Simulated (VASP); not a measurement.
# Y3PbC (Pm-3m) in VASP: a series of runs

Y3PbC is run at these levels: LDA; tasks: single point.

All numbers are computed with VASP 6.6.1; they aren't measurements. Logs are shortened: lines on timing, memory, paths and dates and some standing lists are left out, and cuts for length are marked.

## Step 1: The cell of the first run

The structure is cubic, space group Pm-3m (No. 221). Conventional cell: a = 4.814 Å, b = 4.814 Å, c = 4.814 Å, α = 90.00°, β = 90.00°, γ = 90.00°. Y (site symmetry 4/mmm) has 2 C at 2.41 Å within 3.2 Å. Within 4.5 Å of Pb (site symmetry m-3m) lie 12 Y at 3.40 Å and 8 C at 4.17 Å. C (site symmetry m-3m) has 6 Y at 2.41 Å within 3.2 Å.

## Step 2: Single point, LDA

Input file INCAR:

```
SYSTEM = Y3PbC
PREC = Accurate
ENCUT = 520
EDIFF = 1E-6
ISMEAR = 1
SIGMA = 0.1
LREAL = .FALSE.
LASPH = .TRUE.
NELM = 80
ALGO = Normal
ISIF = 2
LWAVE = .FALSE.
LCHARG = .FALSE.
GGA = CA
NBANDS = 34
```

Input file KPOINTS:

```
regular mesh
0
G
  5 5 5
  0 0 0
```

Input file POSCAR:

```
Y3PbC
1.0
    4.8142875636      0.0000000000      0.0000000000
    0.0000000000      4.8142875636      0.0000000000
    0.0000000000      0.0000000000      4.8142875636
Y Pb C
3 1 1
Direct
    0.5000000000      0.0000000000      0.5000000000
    0.0000000000      0.5000000000      0.5000000000
    0.5000000000      0.5000000000      0.0000000000
    0.0000000000      0.0000000000      0.0000000000
    0.5000000000      0.5000000000      0.5000000000
```

Potentials or basis: VASP PAW LDA potentials, release 64 (Y_sv, Pb_d, C).

Launch:

```console
$ cat potpaw_LDA.64/Y_sv/POTCAR potpaw_LDA.64/Pb_d/POTCAR potpaw_LDA.64/C/POTCAR > POTCAR
$ mpirun -np 1 vasp_std > vasp.out
```

OUTCAR:

```text
SYSTEM = Y3PbC
   PREC = Accurate
   ENCUT = 520
   EDIFF = 1E-6
   ISMEAR = 1
   LREAL = .FALSE.
   LASPH = .TRUE.
   NELM = 80
   ISIF = 2
   GGA = CA

 ion  position               nearest neighbor table
   1  0.500  0.000  0.500-   5 2.41   5 2.41   4 3.40   2 3.40   3 3.40   4 3.40   2 3.40   3 3.40
                             3 3.40   3 3.40   2 3.40   4 3.40   4 3.40   2 3.40
   2  0.000  0.500  0.500-   5 2.41   5 2.41   4 3.40   1 3.40   3 3.40   4 3.40   1 3.40   4 3.40
                             4 3.40   1 3.40   3 3.40   3 3.40   3 3.40   1 3.40
   3  0.500  0.500  0.000-   5 2.41   5 2.41   4 3.40   1 3.40   1 3.40   2 3.40   2 3.40   1 3.40
                             4 3.40   1 3.40   2 3.40   4 3.40   2 3.40   4 3.40
   4  0.000  0.000  0.000-   1 3.40   2 3.40   3 3.40   1 3.40   2 3.40   2 3.40   3 3.40   2 3.40
                             1 3.40   3 3.40   1 3.40   3 3.40
   5  0.500  0.500  0.500-   1 2.41   2 2.41   3 2.41   3 2.41   1 2.41   2 2.41

  LATTYP: Found a simple cubic cell.
 ALAT       =     4.8142875636

  Lattice vectors:

 A1 = (   4.8142875636,   0.0000000000,   0.0000000000)
 A2 = (   0.0000000000,   4.8142875636,   0.0000000000)
 A3 = (   0.0000000000,   0.0000000000,   4.8142875636)

Analysis of symmetry for initial positions (statically):
=====================================================================
 Subroutine PRICEL returns:
 Original cell was already a primitive cell.

 Routine SETGRP: Setting up the symmetry group for a
 simple cubic supercell.

 Subroutine GETGRP returns: Found 48 space group operations
 (whereof 48 operations were pure point group operations)
 out of a pool of 48 trial point group operations.

The static configuration has the point symmetry O_h .

Analysis of symmetry for dynamics (positions and initial velocities):
=====================================================================
 Subroutine PRICEL returns:
 Original cell was already a primitive cell.

 Routine SETGRP: Setting up the symmetry group for a
 simple cubic supercell.

 Subroutine GETGRP returns: Found 48 space group operations
 (whereof 48 operations were pure point group operations)
 out of a pool of 48 trial point group operations.

The dynamic configuration has the point symmetry O_h .

 Subroutine INISYM returns: Found 48 space group operations
 (whereof 48 operations are pure point group operations),
 and found     1 'primitive' translations

----------------------------------------------------------------------------------------

                                     Primitive cell

  volume of cell :     111.5825

  direct lattice vectors                    reciprocal lattice vectors
     4.814287564  0.000000000  0.000000000     0.207715054  0.000000000  0.000000000
     0.000000000  4.814287564  0.000000000     0.000000000  0.207715054  0.000000000
     0.000000000  0.000000000  4.814287564     0.000000000  0.000000000  0.207715054

  length of vectors
     4.814287564  4.814287564  4.814287564     0.207715054  0.207715054  0.207715054

  position of ions in fractional coordinates (direct lattice)
     0.500000000  0.000000000  0.500000000
     0.000000000  0.500000000  0.500000000
     0.500000000  0.500000000  0.000000000
     0.000000000  0.000000000  0.000000000
     0.500000000  0.500000000  0.500000000

  ion indices of the primitive-cell ions
   primitive index   ion index
                 1           1
                 2           2
                 3           3
                 4           4
                 5           5

----------------------------------------------------------------------------------------

 KPOINTS: regular mesh

Automatic generation of k-mesh.
 Grid dimensions read from file:
 generate k-points for:    5    5    5

 Generating k-lattice:

  Cartesian coordinates                     Fractional coordinates (reciprocal lattice)
     0.041543011  0.000000000  0.000000000     0.200000000  0.000000000  0.000000000
     0.000000000  0.041543011  0.000000000     0.000000000  0.200000000  0.000000000
     0.000000000  0.000000000  0.041543011     0.000000000  0.000000000  0.200000000

  Length of vectors
     0.041543011  0.041543011  0.041543011

  Shift w.r.t. Gamma in fractional coordinates (k-lattice)
     0.000000000  0.000000000  0.000000000

 Subroutine IBZKPT returns following result:
 ===========================================

 Found     10 irreducible k-points:

 Following reciprocal coordinates:
            Coordinates               Weight
  0.000000  0.000000  0.000000      1.000000
  0.200000  0.000000  0.000000      6.000000
  0.400000  0.000000  0.000000      6.000000
  0.200000  0.200000  0.000000     12.000000
  0.400000  0.200000  0.000000     24.000000
  0.400000  0.400000  0.000000     12.000000
  0.200000  0.200000  0.200000      8.000000
  0.400000  0.200000  0.200000     24.000000
  0.400000  0.400000  0.200000     24.000000
  0.400000  0.400000  0.400000      8.000000
   k-points           NKPTS =     10   k-points in BZ     NKDIM =     10   number of bands    NBANDS=     34
   number of dos      NEDOS =    301   number of ions     NIONS =      5
   total plane-waves  NPLWV =  46656
   dimension x,y,z NGX =    36 NGY =   36 NGZ =   36
   dimension x,y,z NGXF=    72 NGYF=   72 NGZF=   72
   ions per type =               3   1   1
   NGX,Y,Z   is equivalent  to a cutoff of  12.43, 12.43, 12.43 a.u.
   NGXF,Y,Z  is equivalent  to a cutoff of  24.86, 24.86, 24.86 a.u.
 SYSTEM =  Y3PbC
   PREC   = accura    normal or accurate (medium, high low for compatibility)
   ISTART =      0    job   : 0-new  1-cont  2-samecut
   ICHARG =      2    charge: 1-file 2-atom 10-const
   ISPIN  =      1    spin polarized calculation?
   LNONCOLLINEAR =      F non collinear calculations
   LSORBIT =      F    spin-orbit coupling
   LASPH  =      T    aspherical Exc in radial PAW
   ENCUT  =  520.0 eV  38.22 Ry    6.18 a.u.   8.95  8.95  8.95*2*pi/ulx,y,z
   NELM   =     80;   NELMIN=  2; NELMDL= -5     # of ELM steps
   EDIFF  = 0.1E-05   stopping-criterion for ELM
   LREAL  =      F    real-space projection
   EDIFFG = 0.1E-04   stopping-criterion for IOM
   NSW    =      0    number of steps for IOM
   IBRION =     -1    ionic relax: 0-MD 1-quasi-New 2-CG
   NFREE  =      0    steps in history (QN), initial steepest desc. (CG)
   ISIF   =      2    stress and relaxation
   ISYM   =      2    0-nonsym 1-usesym 2-fastsym
   POTIM  = 0.5000    time-step for ionic-motion
   TEBEG  =    0.0;   TEEND  =   0.0 temperature during run
   PSTRESS=    0.0 pullay stress
   NELECT =      51.0000    total number of electrons
   NUPDOWN=      -1.0000    fix difference up-down
   EMIN   =  10.00;   EMAX   =-10.00  energy-range for DOS
   EFERMI =   0.00;   METHOD = LEGACY
   ISMEAR =     1;   SIGMA  =   0.10  broadening in eV -4-tet -1-fermi 0-gaus
   EFERMI_NEDOS =   21; number of points for ismear=-14 and -15
   IALGO  =     38    algorithm
   IMIX   =      4    mixing-type and parameters
     AMIX     =   0.40;   BMIX     =  1.00
     AMIX_MAG =   1.60;   BMIX_MAG =  1.00
  volume/ion in A,a.u.               =      22.32       150.60
  Fermi-wavevector in a.u.,A,eV,Ry     =   1.261052  2.383042 21.636681  1.590251
  Thomas-Fermi vector in A             =   2.394530
   LORBIT       =      0    0 simple, 1 ext, 2 COOP (PROOUT), +10 PAW based schemes
   GGA     = CA    functional components
   LHFCALC =     F    Hartree Fock is set to
   AEXX    =    0.0000 exact exchange contribution
   IVDW    =     0    specifies the selected vdW correction
   LEPSILON=     F    determine dielectric tensor
   LRPA    =     F    only Hartree local field effects (RPA)
 non-spin polarized calculation
 Methfessel and Paxton  Order N= 1 SIGMA  =   0.10
  energy-cutoff  :      520.00
  volume of cell :      111.58
 maximum number of plane-waves:      3034
 NGX is ok and might be reduce to    36
   NGX = 17   NGY = 17   NGZ = 17

 number of electron      51.0000014 magnetization

 Free energy of the ion-electron system (eV)
  ---------------------------------------------------
  ext. energy  EPLUGINS =         0.00000000
  ---------------------------------------------------
  free energy    TOTEN  =       -38.54577810 eV

  energy without entropy =      -38.54210000  energy(sigma->0) =      -38.54455207

 E-fermi :   5.4678     XC(G=0): -10.7942

 val. band max:        5.4604469825   @ k =   0.4000   0.0000   0.0000
 cond. band min:       5.4697151577   @ k =   0.2000   0.0000   0.0000
 fundamental gap:      0.0092681753
 Fermi energy:         5.4677565306

 k-point     1 :       0.0000    0.0000    0.0000
  band No.  band energies     occupation
      1     -36.7771      2.00000
      2     -36.6406      2.00000
      3     -36.6406      2.00000
      4     -17.2637      2.00000
      5     -17.2637      2.00000
      6     -17.2637      2.00000
[... 26 lines left out ...]
     33       8.3911      0.00000
     34       8.3911      0.00000

 k-point     2 :       0.2000    0.0000    0.0000
  band No.  band energies     occupation
      1     -36.7656      2.00000
      2     -36.6521      2.00000
      3     -36.6405      2.00000
      4     -17.2293      2.00000
      5     -17.2293      2.00000
      6     -17.2171      2.00000
[... 26 lines left out ...]
     33       8.8895      0.00000
     34       8.8896      0.00000

 k-point     3 :       0.4000    0.0000    0.0000
  band No.  band energies     occupation
      1     -36.7390      2.00000
      2     -36.6786      2.00000
      3     -36.6403      2.00000
      4     -17.1559      2.00000
      5     -17.1559      2.00000
      6     -17.0945      2.00000
[... 26 lines left out ...]
     33       8.5663      0.00000
     34       9.5828      0.00000
[... 186 lines left out ...]
 k-point     9 :       0.4000    0.4000    0.2000
  band No.  band energies     occupation
      1     -36.7040      2.00000
      2     -36.6811      2.00000
      3     -36.6714      2.00000
      4     -17.3623      2.00000
      5     -17.2308      2.00000
      6     -17.1301      2.00000
[... 26 lines left out ...]
     33       8.6533      0.00000
     34       9.0498      0.00000

 k-point    10 :       0.4000    0.4000    0.4000
  band No.  band energies     occupation
      1     -36.6940      2.00000
      2     -36.6809      2.00000
      3     -36.6809      2.00000
      4     -17.4983      2.00000
      5     -17.2318      2.00000
      6     -17.2242      2.00000
[... 26 lines left out ...]
     33       8.9841      0.00000
     34       8.9841      0.00000

------------------------ aborting loop because EDIFF is reached ----------------------------------------

  FORCE on cell =-STRESS in cart. coord.  units (eV):
  Direction    XX          YY          ZZ          XY          YZ          ZX
  --------------------------------------------------------------------------------------
  -------------------------------------------------------------------------------------
  Total        0.0133235      0.0133235      0.0133235     -0.0000000      0.0000000     -0.0000000
  in kB        0.1913075      0.1913075      0.1913075     -0.0000000      0.0000000     -0.0000000
  external PRESSURE =       0.1913075 kB  Pullay stress =       0.0000000 kB

 VOLUME and BASIS-vectors are now :
 -----------------------------------------------------------------------------
  energy-cutoff  :      520.00
  volume of cell :      111.58
      direct lattice vectors                 reciprocal lattice vectors
     4.814287564  0.000000000  0.000000000     0.207715054  0.000000000  0.000000000
     0.000000000  4.814287564  0.000000000     0.000000000  0.207715054  0.000000000
     0.000000000  0.000000000  4.814287564     0.000000000  0.000000000  0.207715054

 POSITION                                       TOTAL-FORCE (eV/Angst)
 -----------------------------------------------------------------------------------
      2.40714      0.00000      2.40714         0.000000      0.000000      0.000000
      0.00000      2.40714      2.40714         0.000000      0.000000      0.000000
      2.40714      2.40714      0.00000         0.000000      0.000000      0.000000
      0.00000      0.00000      0.00000         0.000000      0.000000      0.000000
      2.40714      2.40714      2.40714         0.000000      0.000000      0.000000
 -----------------------------------------------------------------------------------
    total drift:                                0.000000      0.000000      0.000000

  FREE ENERGIE OF THE ION-ELECTRON SYSTEM (eV)
  ---------------------------------------------------
  free  energy   TOTEN  =       -38.5457781000 eV

  energy  without entropy=      -38.5420999996  energy(sigma->0) =      -38.54455207
```

It took 22 s on 1 thread of AMD EPYC 9R45 (Zen 5), shared host; peak memory 0.17 GiB.

What came out:

```yaml
Free_energy: -38.5458 eV
Pressure: 0.0 GPa
Band_gap_on_the_k_mesh: zero (an odd number of electrons rules out a gap without spin polarisation)
```

Caveat: spin-orbit coupling is left out, which moves the levels of the heavy elements.

## Step 3: Single point, LDA

This run uses another cell than the first one, of 22.76 Å³/atom.

Input file INCAR:

```
SYSTEM = Y3PbC
PREC = Accurate ; ENCUT = 520
EDIFF = 1E-6 ; ISMEAR = 1
SIGMA = 0.1 ; LREAL = .FALSE.
LASPH = .TRUE. ; NELM = 80
ALGO = Normal ; ISIF = 2
LWAVE = .FALSE. ; LCHARG = .FALSE.
GGA = CA ; NBANDS = 34
```

KPOINTS is that of step 2.

Changes to POSCAR since step 2:

```diff
@@ -2,5 +2,5 @@
 1.0
-    4.8142875636      0.0000000000      0.0000000000
-    0.0000000000      4.8142875636      0.0000000000
-    0.0000000000      0.0000000000      4.8142875636
+    4.8461711919      0.0000000000      0.0000000000
+    0.0000000000      4.8461711919      0.0000000000
+    0.0000000000      0.0000000000      4.8461711919
 Y Pb C
```

Potentials or basis: VASP PAW LDA potentials, release 64 (Y_sv, Pb_d, C).

Launch:

```console
$ cat potpaw_LDA.64/Y_sv/POTCAR potpaw_LDA.64/Pb_d/POTCAR potpaw_LDA.64/C/POTCAR > POTCAR
$ mpirun -np 1 vasp_std > vasp.out
```

OUTCAR:

```text
SYSTEM = Y3PbC
   PREC = Accurate
   ENCUT = 520
   EDIFF = 1E-6
   ISMEAR = 1
   LREAL = .FALSE.
   LASPH = .TRUE.
   NELM = 80
   ISIF = 2
   GGA = CA

 ion  position               nearest neighbor table
   1  0.500  0.000  0.500-   5 2.42   5 2.42   4 3.43   2 3.43   3 3.43   4 3.43   2 3.43   3 3.43
                             3 3.43   3 3.43   2 3.43   4 3.43   4 3.43   2 3.43
   2  0.000  0.500  0.500-   5 2.42   5 2.42   4 3.43   1 3.43   3 3.43   4 3.43   1 3.43   4 3.43
                             4 3.43   1 3.43   3 3.43   3 3.43   3 3.43   1 3.43
   3  0.500  0.500  0.000-   5 2.42   5 2.42   4 3.43   1 3.43   1 3.43   2 3.43   2 3.43   1 3.43
[... 562 lines left out ...]
  Total       -1.1774477     -1.1774477     -1.1774477     -0.0000000     -0.0000000      0.0000000
  in kB      -16.5750927    -16.5750927    -16.5750927     -0.0000000     -0.0000000      0.0000000
  external PRESSURE =     -16.5750927 kB  Pullay stress =       0.0000000 kB

 VOLUME and BASIS-vectors are now :
 -----------------------------------------------------------------------------
  energy-cutoff  :      520.00
  volume of cell :      113.81
      direct lattice vectors                 reciprocal lattice vectors
     4.846171192  0.000000000  0.000000000     0.206348468  0.000000000  0.000000000
     0.000000000  4.846171192  0.000000000     0.000000000  0.206348468  0.000000000
     0.000000000  0.000000000  4.846171192     0.000000000  0.000000000  0.206348468

 POSITION                                       TOTAL-FORCE (eV/Angst)
 -----------------------------------------------------------------------------------
      2.42309      0.00000      2.42309         0.000000      0.000000      0.000000
      0.00000      2.42309      2.42309         0.000000      0.000000      0.000000
      2.42309      2.42309      0.00000         0.000000      0.000000      0.000000
      0.00000      0.00000      0.00000         0.000000      0.000000      0.000000
      2.42309      2.42309      2.42309         0.000000      0.000000      0.000000
 -----------------------------------------------------------------------------------
    total drift:                                0.000000      0.000000      0.000000

  FREE ENERGIE OF THE ION-ELECTRON SYSTEM (eV)
  ---------------------------------------------------
  free  energy   TOTEN  =       -38.5347541290 eV

  energy  without entropy=      -38.5307464751  energy(sigma->0) =      -38.53341824
```

OSZICAR:

```text
N       E                     dE             d eps       ncg     rms          rms(c)
DAV:   1     0.425862984573E+03    0.42586E+03   -0.24412E+04   680   0.154E+03
DAV:   2     0.510979229358E+00   -0.42535E+03   -0.40709E+03   730   0.421E+02
DAV:   3    -0.420474449060E+02   -0.42558E+02   -0.41725E+02  1084   0.114E+02
DAV:   4    -0.451534946524E+02   -0.31060E+01   -0.30798E+01  1016   0.247E+01
DAV:   5    -0.453709976400E+02   -0.21750E+00   -0.21739E+00  1032   0.653E+00    0.520E+01
DAV:   6    -0.387852134879E+02    0.65858E+01   -0.35366E+01   778   0.171E+01    0.437E+01
DAV:   7    -0.385880381121E+02    0.19718E+00   -0.39009E+00   936   0.734E+00    0.273E+01
DAV:   8    -0.385543326523E+02    0.33705E-01   -0.70837E-01   844   0.439E+00    0.567E+00
DAV:   9    -0.385359757434E+02    0.18357E-01   -0.16691E-01   936   0.174E+00    0.124E+00
DAV:  10    -0.385350229595E+02    0.95278E-03   -0.78523E-03   848   0.490E-01    0.742E-01
DAV:  11    -0.385347948968E+02    0.22806E-03   -0.26048E-03   920   0.231E-01    0.127E-01
DAV:  12    -0.385347562981E+02    0.38599E-04   -0.34464E-04   938   0.855E-02    0.289E-02
DAV:  13    -0.385347566324E+02   -0.33424E-06   -0.88474E-05   902   0.320E-02    0.254E-02
DAV:  14    -0.385347540997E+02    0.25326E-05   -0.16364E-05   700   0.140E-02    0.141E-02
DAV:  15    -0.385347541290E+02   -0.29248E-07   -0.18942E-06   590   0.584E-03
   1 F= -.38534754E+02 E0= -.38533418E+02  d E =-.400765E-02
```

stdout:

```text
POSCAR found type information on POSCAR Y PbC
 POSCAR found :  3 types and       5 ions
 scaLAPACK will be used
 LDA part: xc-table for (Slater(with rela. corr.)+CA(PZ))
 , standard interpolation
 POSCAR, INCAR and KPOINTS ok, starting setup
 FFT: planning ... GRIDC
 FFT: planning ... GRID_SOFT
 FFT: planning ... GRID
 WAVECAR not read
 entering main loop
```

Wall time 27 s (1 thread of AMD EPYC 9R45 (Zen 5), shared host); peak memory 0.17 GiB.

What came out:

```
Free energy            : -38.5348 eV
Pressure               : -1.7 GPa
Band gap on the k mesh : zero (an odd number of electrons rules out a gap without spin polarisation)
```

Levels at points of the mesh, in eV from the Fermi level:
```csv
k point,band 23,band 24,band 25,band 26,band 27,band 28,band 29,band 30
"(0.00, 0.00, 0.00)",-1.08,-1.08,-0.66,-0.66,-0.66,0.59,0.59,0.59
```

Caveat: spin-orbit coupling is left out, which moves the levels of the heavy elements.

The gap in the log of VASP goes by the Fermi energy; the results here count the filled bands.